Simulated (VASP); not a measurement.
# GaCu3 (Pm-3m) in VASP: a series of runs

Runs on GaCu3. Level: r2SCAN. Tasks: single point.

Everything below comes from runs of VASP 6.6.1. Logs are shortened: lines on timing, memory, paths and dates and some standing lists are left out, and cuts for length are marked.

## (1) The cell of the first run

The structure is cubic, space group Pm-3m (No. 221). Conventional cell: a = 3.645 Å, b = 3.645 Å, c = 3.645 Å, α = 90.00°, β = 90.00°, γ = 90.00°. Ga (site symmetry m-3m) has 12 Cu at 2.58 Å within 3.4 Å. Within 3.4 Å of Cu (site symmetry 4/mmm) lie 4 Ga at 2.58 Å and 8 Cu at 2.58 Å.

## (2) Single point, r2SCAN, non-collinear spin, zero start, spin-orbit coupling

File POSCAR:

```
GaCu3
1.0
    3.6453948600      0.0000000000      0.0000000000
    0.0000000000      3.6453948600      0.0000000000
    0.0000000000      0.0000000000      3.6453948600
Ga Cu
1 3
Direct
    0.0000000000      0.0000000000      0.0000000000
    0.0000000000      0.5000000000      0.5000000000
    0.5000000000      0.5000000000      0.0000000000
    0.5000000000      0.0000000000      0.5000000000
```

File INCAR.step1:

```
SYSTEM = GaCu3
ALGO = Normal ; EDIFF = 1E-4
ENCUT = 520 ; GGA = PE
GGA_COMPAT = .FALSE. ; ISMEAR = -1
LASPH = .TRUE. ; LCHARG = .FALSE.
LMAXMIX = 4 ; LNONCOLLINEAR = .TRUE.
LREAL = .FALSE. ; LSORBIT = .TRUE.
LWAVE = .TRUE. ; MAGMOM = 0 0 0 0 0 0 0 0 0 0 0 0
NBANDS = 60 ; NELM = 150
PREC = Accurate ; SIGMA = 0.1
```

File INCAR.step2:

```
SYSTEM = GaCu3
ALGO = Normal ; EDIFF = 1E-6
ENCUT = 520 ; GGA_COMPAT = .FALSE.
ISIF = 2 ; ISMEAR = -1
ISTART = 1 ; LASPH = .TRUE.
LCHARG = .FALSE. ; LMAXMIX = 4
LMIXTAU = .TRUE. ; LNONCOLLINEAR = .TRUE.
LORBIT = 11 ; LORBMOM = .TRUE.
LREAL = .FALSE. ; LSORBIT = .TRUE.
LWAVE = .FALSE. ; MAGMOM = 0 0 0 0 0 0 0 0 0 0 0 0
METAGGA = R2SCAN ; NBANDS = 60
NELM = 150 ; PREC = Accurate
SIGMA = 0.1
```

File KPOINTS:

```
k-points
0
G
  6 6 6
  0 0 0
```

Potentials or basis: VASP PAW PBE potentials, release 64 (Ga_d, Cu).

Run with:

```console
$ cat potpaw_PBE.64/Ga_d/POTCAR potpaw_PBE.64/Cu/POTCAR > POTCAR
$ cp INCAR.step1 INCAR
$ mpirun -np 1 vasp_ncl > vasp.out
$ cp INCAR.step2 INCAR
$ mpirun -np 1 vasp_ncl > vasp.out
```

OUTCAR:

```text
SYSTEM = GaCu3
   EDIFF = 1E-6
   ENCUT = 520
   ISIF = 2
   ISMEAR = -1
   ISTART = 1
   LASPH = .TRUE.
   LNONCOLLINEAR = .TRUE.
   LORBIT = 11
   LREAL = .FALSE.
   LSORBIT = .TRUE.
   METAGGA = R2SCAN
   NELM = 150
   PREC = Accurate

 ion  position               nearest neighbor table
   1  0.000  0.000  0.000-   2 2.58   3 2.58   4 2.58   2 2.58   4 2.58   2 2.58   3 2.58   2 2.58
                             3 2.58   4 2.58   4 2.58   3 2.58
   2  0.000  0.500  0.500-   1 2.58   3 2.58   4 2.58   1 2.58   3 2.58   1 2.58   4 2.58   1 2.58
                             3 2.58   4 2.58   3 2.58   4 2.58
   3  0.500  0.500  0.000-   1 2.58   2 2.58   4 2.58   2 2.58   4 2.58   1 2.58   4 2.58   4 2.58
                             1 2.58   2 2.58   2 2.58   1 2.58
   4  0.500  0.000  0.500-   1 2.58   2 2.58   3 2.58   1 2.58   3 2.58   2 2.58   3 2.58   3 2.58
                             1 2.58   2 2.58   1 2.58   2 2.58

  LATTYP: Found a simple cubic cell.
 ALAT       =     3.6453948600

  Lattice vectors:

 A1 = (   3.6453948600,   0.0000000000,   0.0000000000)
 A2 = (   0.0000000000,   3.6453948600,   0.0000000000)
 A3 = (   0.0000000000,   0.0000000000,   3.6453948600)

Analysis of symmetry for initial positions (statically):
=====================================================================
 Subroutine PRICEL returns:
 Original cell was already a primitive cell.

 Routine SETGRP: Setting up the symmetry group for a
 simple cubic supercell.

 Subroutine GETGRP returns: Found 48 space group operations
 (whereof 48 operations were pure point group operations)
 out of a pool of 48 trial point group operations.

The static configuration has the point symmetry O_h .

Analysis of symmetry for dynamics (positions and initial velocities):
=====================================================================
 Subroutine PRICEL returns:
 Original cell was already a primitive cell.

 Routine SETGRP: Setting up the symmetry group for a
 simple cubic supercell.

 Subroutine GETGRP returns: Found 48 space group operations
 (whereof 48 operations were pure point group operations)
 out of a pool of 48 trial point group operations.

The dynamic configuration has the point symmetry O_h .

Analysis of structural, dynamic, and magnetic symmetry:
=====================================================================
 Subroutine PRICEL returns:
 Original cell was already a primitive cell.

 Routine SETGRP: Setting up the symmetry group for a
 simple cubic supercell.

 Subroutine GETGRP returns: Found 48 space group operations
 (whereof 48 operations were pure point group operations)
 out of a pool of 48 trial point group operations.

The overall configuration has the point symmetry O_h .

 Subroutine INISYM returns: Found 48 space group operations
 (whereof 48 operations are pure point group operations),
 and found     1 'primitive' translations

----------------------------------------------------------------------------------------

                                     Primitive cell

  volume of cell :      48.4433

  direct lattice vectors                    reciprocal lattice vectors
     3.645394860  0.000000000  0.000000000     0.274318706  0.000000000  0.000000000
     0.000000000  3.645394860  0.000000000     0.000000000  0.274318706  0.000000000
     0.000000000  0.000000000  3.645394860     0.000000000  0.000000000  0.274318706

  length of vectors
     3.645394860  3.645394860  3.645394860     0.274318706  0.274318706  0.274318706

  position of ions in fractional coordinates (direct lattice)
     0.000000000  0.000000000  0.000000000
     0.000000000  0.500000000  0.500000000
     0.500000000  0.500000000  0.000000000
     0.500000000  0.000000000  0.500000000

  ion indices of the primitive-cell ions
   primitive index   ion index
                 1           1
                 2           2
                 3           3
                 4           4

----------------------------------------------------------------------------------------

 KPOINTS: k-points

Automatic generation of k-mesh.
 Grid dimensions read from file:
 generate k-points for:    6    6    6

 Generating k-lattice:

  Cartesian coordinates                     Fractional coordinates (reciprocal lattice)
     0.045719784  0.000000000  0.000000000     0.166666667  0.000000000  0.000000000
     0.000000000  0.045719784  0.000000000     0.000000000  0.166666667  0.000000000
     0.000000000  0.000000000  0.045719784     0.000000000  0.000000000  0.166666667

  Length of vectors
     0.045719784  0.045719784  0.045719784

  Shift w.r.t. Gamma in fractional coordinates (k-lattice)
     0.000000000  0.000000000  0.000000000

 Subroutine IBZKPT returns following result:
[... 68 lines left out ...]
   LORBIT       =     11    0 simple, 1 ext, 2 COOP (PROOUT), +10 PAW based schemes
   METAGGA = R2SCAN    functional components
   LHFCALC =     F    Hartree Fock is set to
   AEXX    =    0.0000 exact exchange contribution
   IVDW    =     0    specifies the selected vdW correction
   LEPSILON=     F    determine dielectric tensor
   LRPA    =     F    only Hartree local field effects (RPA)
  energy-cutoff  :      520.00
  volume of cell :       48.44
 maximum number of plane-waves:      2656
 NGX is ok and might be reduce to    28
   NGX = 13   NGY = 13   NGZ = 13

 number of electron      46.0000006 magnetization       0.0000000      0.0000000      0.0000000

 number of electron      46.0000006 magnetization      -0.0000000     -0.0000000     -0.0000000

 number of electron      46.0000006 magnetization       0.0000000     -0.0000000      0.0000000

 number of electron      46.0000006 magnetization      -0.0000000      0.0000000     -0.0000000

 Free energy of the ion-electron system (eV)
  ---------------------------------------------------
  ext. energy  EPLUGINS =         0.00000000
  ---------------------------------------------------
  free energy    TOTEN  =       -44.35498209 eV

  energy without entropy =      -44.32412667  energy(sigma->0) =      -44.33955438

 E-fermi :   8.2101     XC(G=0): -14.0091

 val. band max:        7.9714633325   @ k =   0.5000   0.3333   0.1667
 cond. band min:       8.2778427371   @ k =   0.5000   0.5000   0.5000
 fundamental gap:      0.3063794046
 Fermi energy:         8.2100670317

 k-point     1 :       0.0000    0.0000    0.0000
  band No.  band energies     occupation
      1      -7.7087      1.00000
      2      -7.7087      1.00000
      3      -7.7087      1.00000
      4      -7.7087      1.00000
      5      -7.2594      1.00000
      6      -7.2594      1.00000
[... 1209 lines left out ...]
     57      26.4918      0.00000
     58      26.4928      0.00000
 [bands above 58 left out]

------------------------ aborting loop because EDIFF is reached ----------------------------------------

  FORCE on cell =-STRESS in cart. coord.  units (eV):
  Direction    XX          YY          ZZ          XY          YZ          ZX
  --------------------------------------------------------------------------------------
  -------------------------------------------------------------------------------------
  Total        0.2499493      0.2499493      0.2499493     -0.0000000      0.0000000     -0.0000000
  in kB        8.2666340      8.2666340      8.2666340     -0.0000000      0.0000000     -0.0000000
  external PRESSURE =       8.2666340 kB  Pullay stress =       0.0000000 kB

 VOLUME and BASIS-vectors are now :
 -----------------------------------------------------------------------------
  energy-cutoff  :      520.00
  volume of cell :       48.44
      direct lattice vectors                 reciprocal lattice vectors
     3.645394860  0.000000000  0.000000000     0.274318706  0.000000000  0.000000000
     0.000000000  3.645394860  0.000000000     0.000000000  0.274318706  0.000000000
     0.000000000  0.000000000  3.645394860     0.000000000  0.000000000  0.274318706

 POSITION                                       TOTAL-FORCE (eV/Angst)
 -----------------------------------------------------------------------------------
      0.00000      0.00000      0.00000         0.000000      0.000000      0.000000
      0.00000      1.82270      1.82270         0.000000      0.000000      0.000000
      1.82270      1.82270      0.00000         0.000000      0.000000      0.000000
      1.82270      0.00000      1.82270         0.000000      0.000000      0.000000
 -----------------------------------------------------------------------------------
    total drift:                                0.000000      0.000000      0.000000

  FREE ENERGIE OF THE ION-ELECTRON SYSTEM (eV)
  ---------------------------------------------------
  free  energy   TOTEN  =       -44.3549820898 eV

  energy  without entropy=      -44.3241266703  energy(sigma->0) =      -44.33955438

 orbital moment (x)

 # of ion     p       d       tot
 ----------------------------------------
  1         0.000  -0.000  -0.000
  2        -0.000  -0.000  -0.000
  3         0.000  -0.000  -0.000
  4        -0.000   0.000   0.000
 ----------------------------------------
           -0.000  -0.000  -0.000

 orbital moment (y)

 # of ion     p       d       tot
 ----------------------------------------
  1        -0.000   0.000   0.000
  2        -0.000  -0.000  -0.000
  3         0.000   0.000   0.000
  4         0.000   0.000   0.000
 ----------------------------------------
           -0.000   0.000   0.000

 orbital moment (z)

 # of ion     p       d       tot
 ----------------------------------------
  1         0.000  -0.000   0.000
  2         0.000   0.000   0.000
  3         0.000  -0.000  -0.000
  4         0.000   0.000   0.000
 ----------------------------------------
            0.000  -0.000  -0.000

 Spin-Orbit-Coupling matrix elements

 Ion:    1  E_soc:     -0.0114411
 l=   1
     0.0000000    -0.0010575    -0.0010575
    -0.0010575     0.0000000    -0.0010575
    -0.0010575    -0.0010575     0.0000000
 l=   2
     0.0000000    -0.0001754     0.0000000    -0.0001754    -0.0006740
    -0.0001754     0.0000000    -0.0005055    -0.0001754    -0.0001685
     0.0000000    -0.0005055     0.0000000    -0.0005055     0.0000000
    -0.0001754    -0.0001754    -0.0005055     0.0000000    -0.0001685
    -0.0006740    -0.0001685     0.0000000    -0.0001685     0.0000000
 l=   3
     0.0000000     0.0000000     0.0000000     0.0000000     0.0000000     0.0000000     0.0000000
     0.0000000     0.0000000     0.0000000     0.0000000     0.0000000     0.0000000     0.0000000
     0.0000000     0.0000000     0.0000000     0.0000000     0.0000000     0.0000000     0.0000000
     0.0000000     0.0000000     0.0000000     0.0000000     0.0000000     0.0000000     0.0000000
[... 49 lines left out ...]
 l=   2
     0.0000000    -0.0003787     0.0000000    -0.0004038    -0.0013074
    -0.0003787     0.0000000    -0.0009995    -0.0004038    -0.0003079
     0.0000000    -0.0009995     0.0000000    -0.0010342     0.0000000
    -0.0004038    -0.0004038    -0.0010342     0.0000000    -0.0003447
    -0.0013074    -0.0003079     0.0000000    -0.0003447     0.0000000
 l=   3
     0.0000000     0.0000000     0.0000000     0.0000000     0.0000000     0.0000000     0.0000000
     0.0000000     0.0000000     0.0000000     0.0000000     0.0000000     0.0000000     0.0000000
     0.0000000     0.0000000     0.0000000     0.0000000     0.0000000     0.0000000     0.0000000
     0.0000000     0.0000000     0.0000000     0.0000000     0.0000000     0.0000000     0.0000000
     0.0000000     0.0000000     0.0000000     0.0000000     0.0000000     0.0000000     0.0000000
     0.0000000     0.0000000     0.0000000     0.0000000     0.0000000     0.0000000     0.0000000
     0.0000000     0.0000000     0.0000000     0.0000000     0.0000000     0.0000000     0.0000000

 total charge

# of ion       s       p       d       tot
------------------------------------------
    1        0.843   0.838  10.014  11.695
    2        0.448   0.445   9.190  10.082
    3        0.448   0.445   9.190  10.082
    4        0.448   0.445   9.190  10.082
--------------------------------------------------
tot          2.187   2.172  37.583  41.942

 magnetization (x)

# of ion       s       p       d       tot
------------------------------------------
    1        0.000  -0.000   0.000   0.000
    2        0.000  -0.000   0.000  -0.000
    3       -0.000   0.000   0.000   0.000
    4        0.000   0.000  -0.000   0.000
--------------------------------------------------
tot         -0.000   0.000  -0.000   0.000

 magnetization (y)

# of ion       s       p       d       tot
------------------------------------------
    1        0.000   0.000   0.000   0.000
    2        0.000  -0.000   0.000  -0.000
    3        0.000  -0.000  -0.000  -0.000
    4        0.000   0.000  -0.000   0.000
--------------------------------------------------
tot          0.000  -0.000  -0.000   0.000

 magnetization (z)

# of ion       s       p       d       tot
------------------------------------------
    1       -0.000   0.000   0.000   0.000
    2        0.000   0.000  -0.000   0.000
    3        0.000   0.000  -0.000   0.000
    4       -0.000  -0.000   0.000  -0.000
--------------------------------------------------
tot          0.000   0.000   0.000   0.000
```

Run time: 21 min. Hardware: 1 thread of Oxide Virtual Turin-like, shared host; peak memory 0.29 GiB.

Results:

* Free energy: -44.3550 eV
* Pressure: 0.8 GPa
* Net moment: 0.00 μB per cell
* Valence electrons inside the program's atomic spheres: Ga 11.70; Cu 10.08

Moments on the atoms (μB; x, y, z):
```
Ga  0.00 0.00 0.00
Cu  0.00 0.00 0.00
Cu  0.00 0.00 0.00
Cu  0.00 0.00 0.00
```

Caveat: the PAW data sets were made with another functional, which shifts forces and pressure a little.

## (3) Single point, r2SCAN, non-collinear spin, zero start, spin-orbit coupling

POSCAR is that of step 2.

File INCAR.step1:

```
PREC     = Accurate       # precision mode
ENCUT    = 520            # plane-wave cutoff, eV
ISMEAR   = -1             # smearing method
SIGMA    = 0.1            # smearing width, eV
LREAL    = False          # projectors in reciprocal space
LASPH    = True           # aspherical terms in the spheres
NELM     = 150            # most SCF steps
LNONCOLLINEAR= True           # non-collinear magnetism
MAGMOM   = 0 0 0 0 0 0 0 0 0 0 0 0 # initial moments
LSORBIT  = True           # spin-orbit coupling
GGA_COMPAT= False        
LMAXMIX  = 4              # l up to which the mixer works
NBANDS   = 60             # bands
GGA      = PE             # functional
ALGO     = Normal         # electronic algorithm
EDIFF    = 1E-4           # SCF threshold, eV
LWAVE    = True           # write WAVECAR
LCHARG   = False          # write CHGCAR
```

File INCAR.step2:

```
PREC     = Accurate       # precision mode
ENCUT    = 520            # plane-wave cutoff, eV
EDIFF    = 1E-7           # SCF threshold, eV
ISMEAR   = -1             # smearing method
SIGMA    = 0.1            # smearing width, eV
LREAL    = False          # projectors in reciprocal space
LASPH    = True           # aspherical terms in the spheres
NELM     = 150            # most SCF steps
ALGO     = Normal         # electronic algorithm
ISIF     = 2              # what is computed and relaxed
LWAVE    = False          # write WAVECAR
LCHARG   = True           # write CHGCAR
LNONCOLLINEAR= True           # non-collinear magnetism
MAGMOM   = 0 0 0 0 0 0 0 0 0 0 0 0 # initial moments
LORBIT   = 11             # projections on sites
LSORBIT  = True           # spin-orbit coupling
GGA_COMPAT= False        
LORBMOM  = True         
LMAXMIX  = 4              # l up to which the mixer works
METAGGA  = R2SCAN         # meta-GGA
LMIXTAU  = True         
LVHAR    = True         
NBANDS   = 60             # bands
ISTART   = 1
```

File KPOINTS:

```
regular mesh
0
Gamma
  6 6 6
```

Potentials or basis: VASP PAW PBE potentials, release 64 (Ga_d, Cu).

Run with:

```console
$ cat potpaw_PBE.64/Ga_d/POTCAR potpaw_PBE.64/Cu/POTCAR > POTCAR
$ cp INCAR.step1 INCAR
$ mpirun -np 1 vasp_ncl > vasp.out
$ cp INCAR.step2 INCAR
$ mpirun -np 1 vasp_ncl > vasp.out
```

Run time: 14 min. Hardware: 1 thread of Oxide Virtual Turin-like, shared host; peak memory 0.3 GiB.

The run converged. Its results:

| Item | Value |
| --- | --- |
| Free energy | -44.3550 eV |
| Pressure | 0.8 GPa |
| Net moment | 0.00 μB per cell |
| Valence electrons inside the program's atomic spheres | Ga 11.70; Cu 10.08 |

Moments on the atoms (μB; x, y, z):
```
Ga  0.00 0.00 0.00
Cu  0.00 0.00 0.00
Cu  0.00 0.00 0.00
Cu  0.00 0.00 0.00
```

Caveat: the PAW data sets were made with another functional, which shifts forces and pressure a little.
